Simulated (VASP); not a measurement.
# RbMnF3 (Pm-3m) in VASP: a series of runs

The runs below take RbMnF3 through single point, with r2SCAN.

Everything below comes from runs of VASP 6.6.1. Logs are shortened: lines on timing, memory, paths and dates and some standing lists are left out, and cuts for length are marked.

### Step 1. The cell of the first run

Symmetry: Pm-3m, No. 221, cubic system. Conventional cell: a = 4.234 Å, b = 4.234 Å, c = 4.234 Å, α = 90.00°, β = 90.00°, γ = 90.00°. Rb (site symmetry m-3m) has 12 F at 2.99 Å and 8 Mn at 3.67 Å within 3.9 Å. Mn (site symmetry m-3m) has 6 F at 2.12 Å within 2.8 Å. F (site symmetry 4/mmm) has 2 Mn at 2.12 Å within 2.8 Å.

### Step 2. Single point, r2SCAN, collinear spin, ferromagnetic start

POSCAR

```
RbMnF3
1.0
    4.2338090046      0.0000000000      0.0000000000
    0.0000000000      4.2338090046      0.0000000000
    0.0000000000      0.0000000000      4.2338090046
Rb Mn F
1 1 3
Direct
    0.0000000000      0.0000000000      0.0000000000
    0.5000000000      0.5000000000      0.5000000000
    0.5000000000      0.0000000000      0.5000000000
    0.5000000000      0.5000000000      0.0000000000
    0.0000000000      0.5000000000      0.5000000000
```

INCAR.step1

```
PREC = Accurate ; ENCUT = 520
ISMEAR = -5 ; SIGMA = 0.02
LREAL = F ; LASPH = T
NELM = 150 ; ISPIN = 2
MAGMOM = 0 4.68 0 0 0 ; LMAXMIX = 4
NBANDS = 34 ; GGA = PE
ALGO = Normal ; EDIFF = 1E-4
LWAVE = T ; LCHARG = F
```

INCAR.step2

```
PREC = Accurate ; ENCUT = 520
EDIFF = 1E-6 ; ISMEAR = 0
SIGMA = 0.02 ; LREAL = F
LASPH = T ; NELM = 150
ALGO = Normal ; ISIF = 2
LWAVE = F ; LCHARG = F
ISPIN = 2 ; MAGMOM = 0 4.68 0 0 0
LORBIT = 11 ; LMAXMIX = 4
METAGGA = R2SCAN ; LMIXTAU = T
NBANDS = 34 ; ISTART = 1
```

KPOINTS

```
regular mesh
0
Gamma
  6 6 6
```

Potentials or basis: VASP PAW PBE potentials, release 64 (Rb_sv, Mn_pv, F).

On the command line:

```bash
cat potpaw_PBE.64/Rb_sv/POTCAR potpaw_PBE.64/Mn_pv/POTCAR potpaw_PBE.64/F/POTCAR > POTCAR
cp INCAR.step1 INCAR
mpirun -np 1 vasp_std > vasp.out
cp INCAR.step2 INCAR
mpirun -np 1 vasp_std > vasp.out
```

OUTCAR:

```text
PREC = Accurate
   ENCUT = 520
   EDIFF = 1E-6
   ISMEAR = 0
   LREAL = F
   LASPH = T
   NELM = 150
   ISIF = 2
   ISPIN = 2
   LORBIT = 11
   METAGGA = R2SCAN
   ISTART = 1

 ion  position               nearest neighbor table
   1  0.000  0.000  0.000-   3 2.99   4 2.99   5 2.99   3 2.99   5 2.99   4 2.99   5 2.99   5 2.99
                             3 2.99   4 2.99   3 2.99   4 2.99   2 3.67   2 3.67   2 3.67   2 3.67
   2  0.500  0.500  0.500-   3 2.12   4 2.12   5 2.12   4 2.12   3 2.12   5 2.12   1 3.67   1 3.67
                             1 3.67   1 3.67   1 3.67   1 3.67   1 3.67   1 3.67
   3  0.500  0.000  0.500-   2 2.12   2 2.12   1 2.99   1 2.99   1 2.99   1 2.99
   4  0.500  0.500  0.000-   2 2.12   2 2.12   1 2.99   1 2.99   1 2.99   1 2.99
   5  0.000  0.500  0.500-   2 2.12   2 2.12   1 2.99   1 2.99   1 2.99   1 2.99

  LATTYP: Found a simple cubic cell.
 ALAT       =     4.2338090046

  Lattice vectors:

 A1 = (   4.2338090046,   0.0000000000,   0.0000000000)
 A2 = (   0.0000000000,   4.2338090046,   0.0000000000)
 A3 = (   0.0000000000,   0.0000000000,   4.2338090046)

Analysis of symmetry for initial positions (statically):
=====================================================================
 Subroutine PRICEL returns:
 Original cell was already a primitive cell.

 Routine SETGRP: Setting up the symmetry group for a
 simple cubic supercell.

 Subroutine GETGRP returns: Found 48 space group operations
 (whereof 48 operations were pure point group operations)
 out of a pool of 48 trial point group operations.

The static configuration has the point symmetry O_h .

Analysis of symmetry for dynamics (positions and initial velocities):
=====================================================================
 Subroutine PRICEL returns:
 Original cell was already a primitive cell.

 Routine SETGRP: Setting up the symmetry group for a
 simple cubic supercell.

 Subroutine GETGRP returns: Found 48 space group operations
 (whereof 48 operations were pure point group operations)
 out of a pool of 48 trial point group operations.

The dynamic configuration has the point symmetry O_h .

Analysis of structural, dynamic, and magnetic symmetry:
=====================================================================
 Subroutine PRICEL returns:
 Original cell was already a primitive cell.

 Routine SETGRP: Setting up the symmetry group for a
 simple cubic supercell.

 Subroutine GETGRP returns: Found 48 space group operations
 (whereof 48 operations were pure point group operations)
 out of a pool of 48 trial point group operations.

The overall configuration has the point symmetry O_h .

 Subroutine INISYM returns: Found 48 space group operations
 (whereof 48 operations are pure point group operations),
 and found     1 'primitive' translations

----------------------------------------------------------------------------------------

                                     Primitive cell

  volume of cell :      75.8916

  direct lattice vectors                    reciprocal lattice vectors
     4.233809005  0.000000000  0.000000000     0.236193933  0.000000000  0.000000000
     0.000000000  4.233809005  0.000000000     0.000000000  0.236193933  0.000000000
     0.000000000  0.000000000  4.233809005     0.000000000  0.000000000  0.236193933

  length of vectors
     4.233809005  4.233809005  4.233809005     0.236193933  0.236193933  0.236193933

  position of ions in fractional coordinates (direct lattice)
     0.000000000  0.000000000  0.000000000
     0.500000000  0.500000000  0.500000000
     0.500000000  0.000000000  0.500000000
     0.500000000  0.500000000  0.000000000
     0.000000000  0.500000000  0.500000000

  ion indices of the primitive-cell ions
   primitive index   ion index
                 1           1
                 2           2
                 3           3
                 4           4
                 5           5

----------------------------------------------------------------------------------------

 KPOINTS: regular mesh

Automatic generation of k-mesh.
 Grid dimensions read from file:
[... 24 lines left out ...]
  0.333333  0.000000  0.000000      6.000000
  0.500000  0.000000  0.000000      3.000000
  0.166667  0.166667  0.000000     12.000000
  0.333333  0.166667  0.000000     24.000000
[... 12 lines left out ...]
  0.500000  0.500000  0.333333      6.000000
  0.500000  0.500000  0.500000      1.000000
   k-points           NKPTS =     20   k-points in BZ     NKDIM =     20   number of bands    NBANDS=     34
   number of dos      NEDOS =    301   number of ions     NIONS =      5
   total plane-waves  NPLWV =  32768
   dimension x,y,z NGX =    32 NGY =   32 NGZ =   32
   dimension x,y,z NGXF=    64 NGYF=   64 NGZF=   64
   ions per type =               1   1   3
   NGX,Y,Z   is equivalent  to a cutoff of  12.57, 12.57, 12.57 a.u.
   NGXF,Y,Z  is equivalent  to a cutoff of  25.13, 25.13, 25.13 a.u.
 SYSTEM =  unknown system
   PREC   = accura    normal or accurate (medium, high low for compatibility)
   ISTART =      1    job   : 0-new  1-cont  2-samecut
   ICHARG =      0    charge: 1-file 2-atom 10-const
   ISPIN  =      2    spin polarized calculation?
   LNONCOLLINEAR =      F non collinear calculations
   LSORBIT =      F    spin-orbit coupling
   LASPH  =      T    aspherical Exc in radial PAW
   ENCUT  =  520.0 eV  38.22 Ry    6.18 a.u.   7.87  7.87  7.87*2*pi/ulx,y,z
   NELM   =    150;   NELMIN=  2; NELMDL=  0     # of ELM steps
   EDIFF  = 0.1E-05   stopping-criterion for ELM
   LREAL  =      F    real-space projection
   EDIFFG = 0.1E-04   stopping-criterion for IOM
   NSW    =      0    number of steps for IOM
   IBRION =     -1    ionic relax: 0-MD 1-quasi-New 2-CG
   NFREE  =      0    steps in history (QN), initial steepest desc. (CG)
   ISIF   =      2    stress and relaxation
   ISYM   =      2    0-nonsym 1-usesym 2-fastsym
   POTIM  = 0.5000    time-step for ionic-motion
   TEBEG  =    0.0;   TEEND  =   0.0 temperature during run
   PSTRESS=    0.0 pullay stress
   NELECT =      43.0000    total number of electrons
   NUPDOWN=      -1.0000    fix difference up-down
   EMIN   =  10.00;   EMAX   =-10.00  energy-range for DOS
   EFERMI =   0.00;   METHOD = LEGACY
   ISMEAR =     0;   SIGMA  =   0.02  broadening in eV -4-tet -1-fermi 0-gaus
   EFERMI_NEDOS =   21; number of points for ismear=-14 and -15
   IALGO  =     38    algorithm
   IMIX   =      4    mixing-type and parameters
     AMIX     =   0.40;   BMIX     =  1.00
     AMIX_MAG =   1.60;   BMIX_MAG =  1.00
  volume/ion in A,a.u.               =      15.18       102.43
  Fermi-wavevector in a.u.,A,eV,Ry     =   1.354669  2.559952 24.968418  1.835127
  Thomas-Fermi vector in A             =   2.481821
   LORBIT       =     11    0 simple, 1 ext, 2 COOP (PROOUT), +10 PAW based schemes
   METAGGA = R2SCAN    functional components
   LHFCALC =     F    Hartree Fock is set to
   AEXX    =    0.0000 exact exchange contribution
   IVDW    =     0    specifies the selected vdW correction
   LEPSILON=     F    determine dielectric tensor
   LRPA    =     F    only Hartree local field effects (RPA)
 spin polarized calculation
 Gauss-broadening in eV      SIGMA  =   0.02
  energy-cutoff  :      520.00
  volume of cell :       75.89
 maximum number of plane-waves:      2054
 NGX is ok and might be reduce to    32
   NGX = 15   NGY = 15   NGZ = 15

 number of electron      42.9999972 magnetization       5.0000003

 Free energy of the ion-electron system (eV)
  ---------------------------------------------------
  ext. energy  EPLUGINS =         0.00000000
  ---------------------------------------------------
  free energy    TOTEN  =       -53.04291755 eV

  energy without entropy =      -53.04291755  energy(sigma->0) =      -53.04291755

 E-fermi :   2.6307     XC(G=0): -10.1440

 val. band max:        2.4496011834   @ k =   0.5000   0.5000   0.5000
 cond. band min:       4.8539320809   @ k =   0.0000   0.0000   0.0000
 fundamental gap:      2.4043308976
 Fermi energy:         2.6307178228

 spin component 1

 k-point     1 :       0.0000    0.0000    0.0000
  band No.  band energies     occupation
      1     -49.6637      1.00000
      2     -49.6637      1.00000
      3     -49.6637      1.00000
      4     -24.9960      1.00000
      5     -22.8976      1.00000
      6     -22.6030      1.00000
[... 709 lines left out ...]
     32      13.6258      0.00000
     33      13.6258      0.00000
 Fermi energy:         2.6307178228

 spin component 2

 k-point     1 :       0.0000    0.0000    0.0000
  band No.  band energies     occupation
      1     -43.1444      1.00000
      2     -43.1444      1.00000
      3     -43.1444      1.00000
      4     -24.9921      1.00000
      5     -22.7477      1.00000
      6     -22.4449      1.00000
[... 709 lines left out ...]
     32      13.8950      0.00000
     33      13.8950      0.00000
 [bands above 33 left out]

------------------------ aborting loop because EDIFF is reached ----------------------------------------

  FORCE on cell =-STRESS in cart. coord.  units (eV):
  Direction    XX          YY          ZZ          XY          YZ          ZX
  --------------------------------------------------------------------------------------
  -------------------------------------------------------------------------------------
  Total        0.0564205      0.0564205      0.0564205      0.0000000     -0.0000000      0.0000000
  in kB        1.1911161      1.1911161      1.1911161      0.0000000     -0.0000000      0.0000000
  external PRESSURE =       1.1911161 kB  Pullay stress =       0.0000000 kB

 VOLUME and BASIS-vectors are now :
 -----------------------------------------------------------------------------
  energy-cutoff  :      520.00
  volume of cell :       75.89
      direct lattice vectors                 reciprocal lattice vectors
     4.233809005  0.000000000  0.000000000     0.236193933  0.000000000  0.000000000
     0.000000000  4.233809005  0.000000000     0.000000000  0.236193933  0.000000000
     0.000000000  0.000000000  4.233809005     0.000000000  0.000000000  0.236193933

 POSITION                                       TOTAL-FORCE (eV/Angst)
 -----------------------------------------------------------------------------------
      0.00000      0.00000      0.00000         0.000000      0.000000      0.000000
      2.11690      2.11690      2.11690         0.000000      0.000000      0.000000
      2.11690      0.00000      2.11690         0.000000      0.000000      0.000000
      2.11690      2.11690      0.00000         0.000000      0.000000      0.000000
      0.00000      2.11690      2.11690         0.000000      0.000000      0.000000
 -----------------------------------------------------------------------------------
    total drift:                                0.000000     -0.000000     -0.000000

  FREE ENERGIE OF THE ION-ELECTRON SYSTEM (eV)
  ---------------------------------------------------
  free  energy   TOTEN  =       -53.0429175511 eV

  energy  without entropy=      -53.0429175511  energy(sigma->0) =      -53.04291755

 total charge

# of ion       s       p       d       tot
------------------------------------------
    1        1.939   5.416   0.020   7.375
    2        0.168   6.143   4.949  11.260
    3        1.736   4.392   0.000   6.128
    4        1.736   4.392   0.000   6.128
    5        1.736   4.392   0.000   6.128
--------------------------------------------------
tot          7.315  24.735   4.969  37.019

 magnetization (x)

# of ion       s       p       d       tot
------------------------------------------
    1       -0.000  -0.001   0.000  -0.001
    2        0.023   0.021   4.583   4.627
    3        0.006   0.052   0.000   0.059
    4        0.006   0.052   0.000   0.059
    5        0.006   0.052   0.000   0.059
--------------------------------------------------
tot          0.042   0.177   4.583   4.802
```

It took 2.6 min on 1 thread of Intel Xeon Platinum 8488C (Sapphire Rapids), shared host; peak memory 0.26 GiB.

Results:

```
Free energy                                           : -53.0429 eV
Pressure                                              : 0.1 GPa
Band gap on the k mesh                                : 2.40 eV (least direct gap 3.52 eV)
Net moment                                            : 5.00 μB per cell
Site moments                                          : Rb -0.00; Mn +4.63; F +0.06 μB
Valence electrons inside the program's atomic spheres : Rb 7.38; Mn 11.26; F 6.13
```

Caveat: the PAW data sets were made with another functional, which shifts forces and pressure a little; a cell with one magnetic atom can't hold antiferromagnetic order, which such compounds often take.

(Continued in part 2 of 3.)
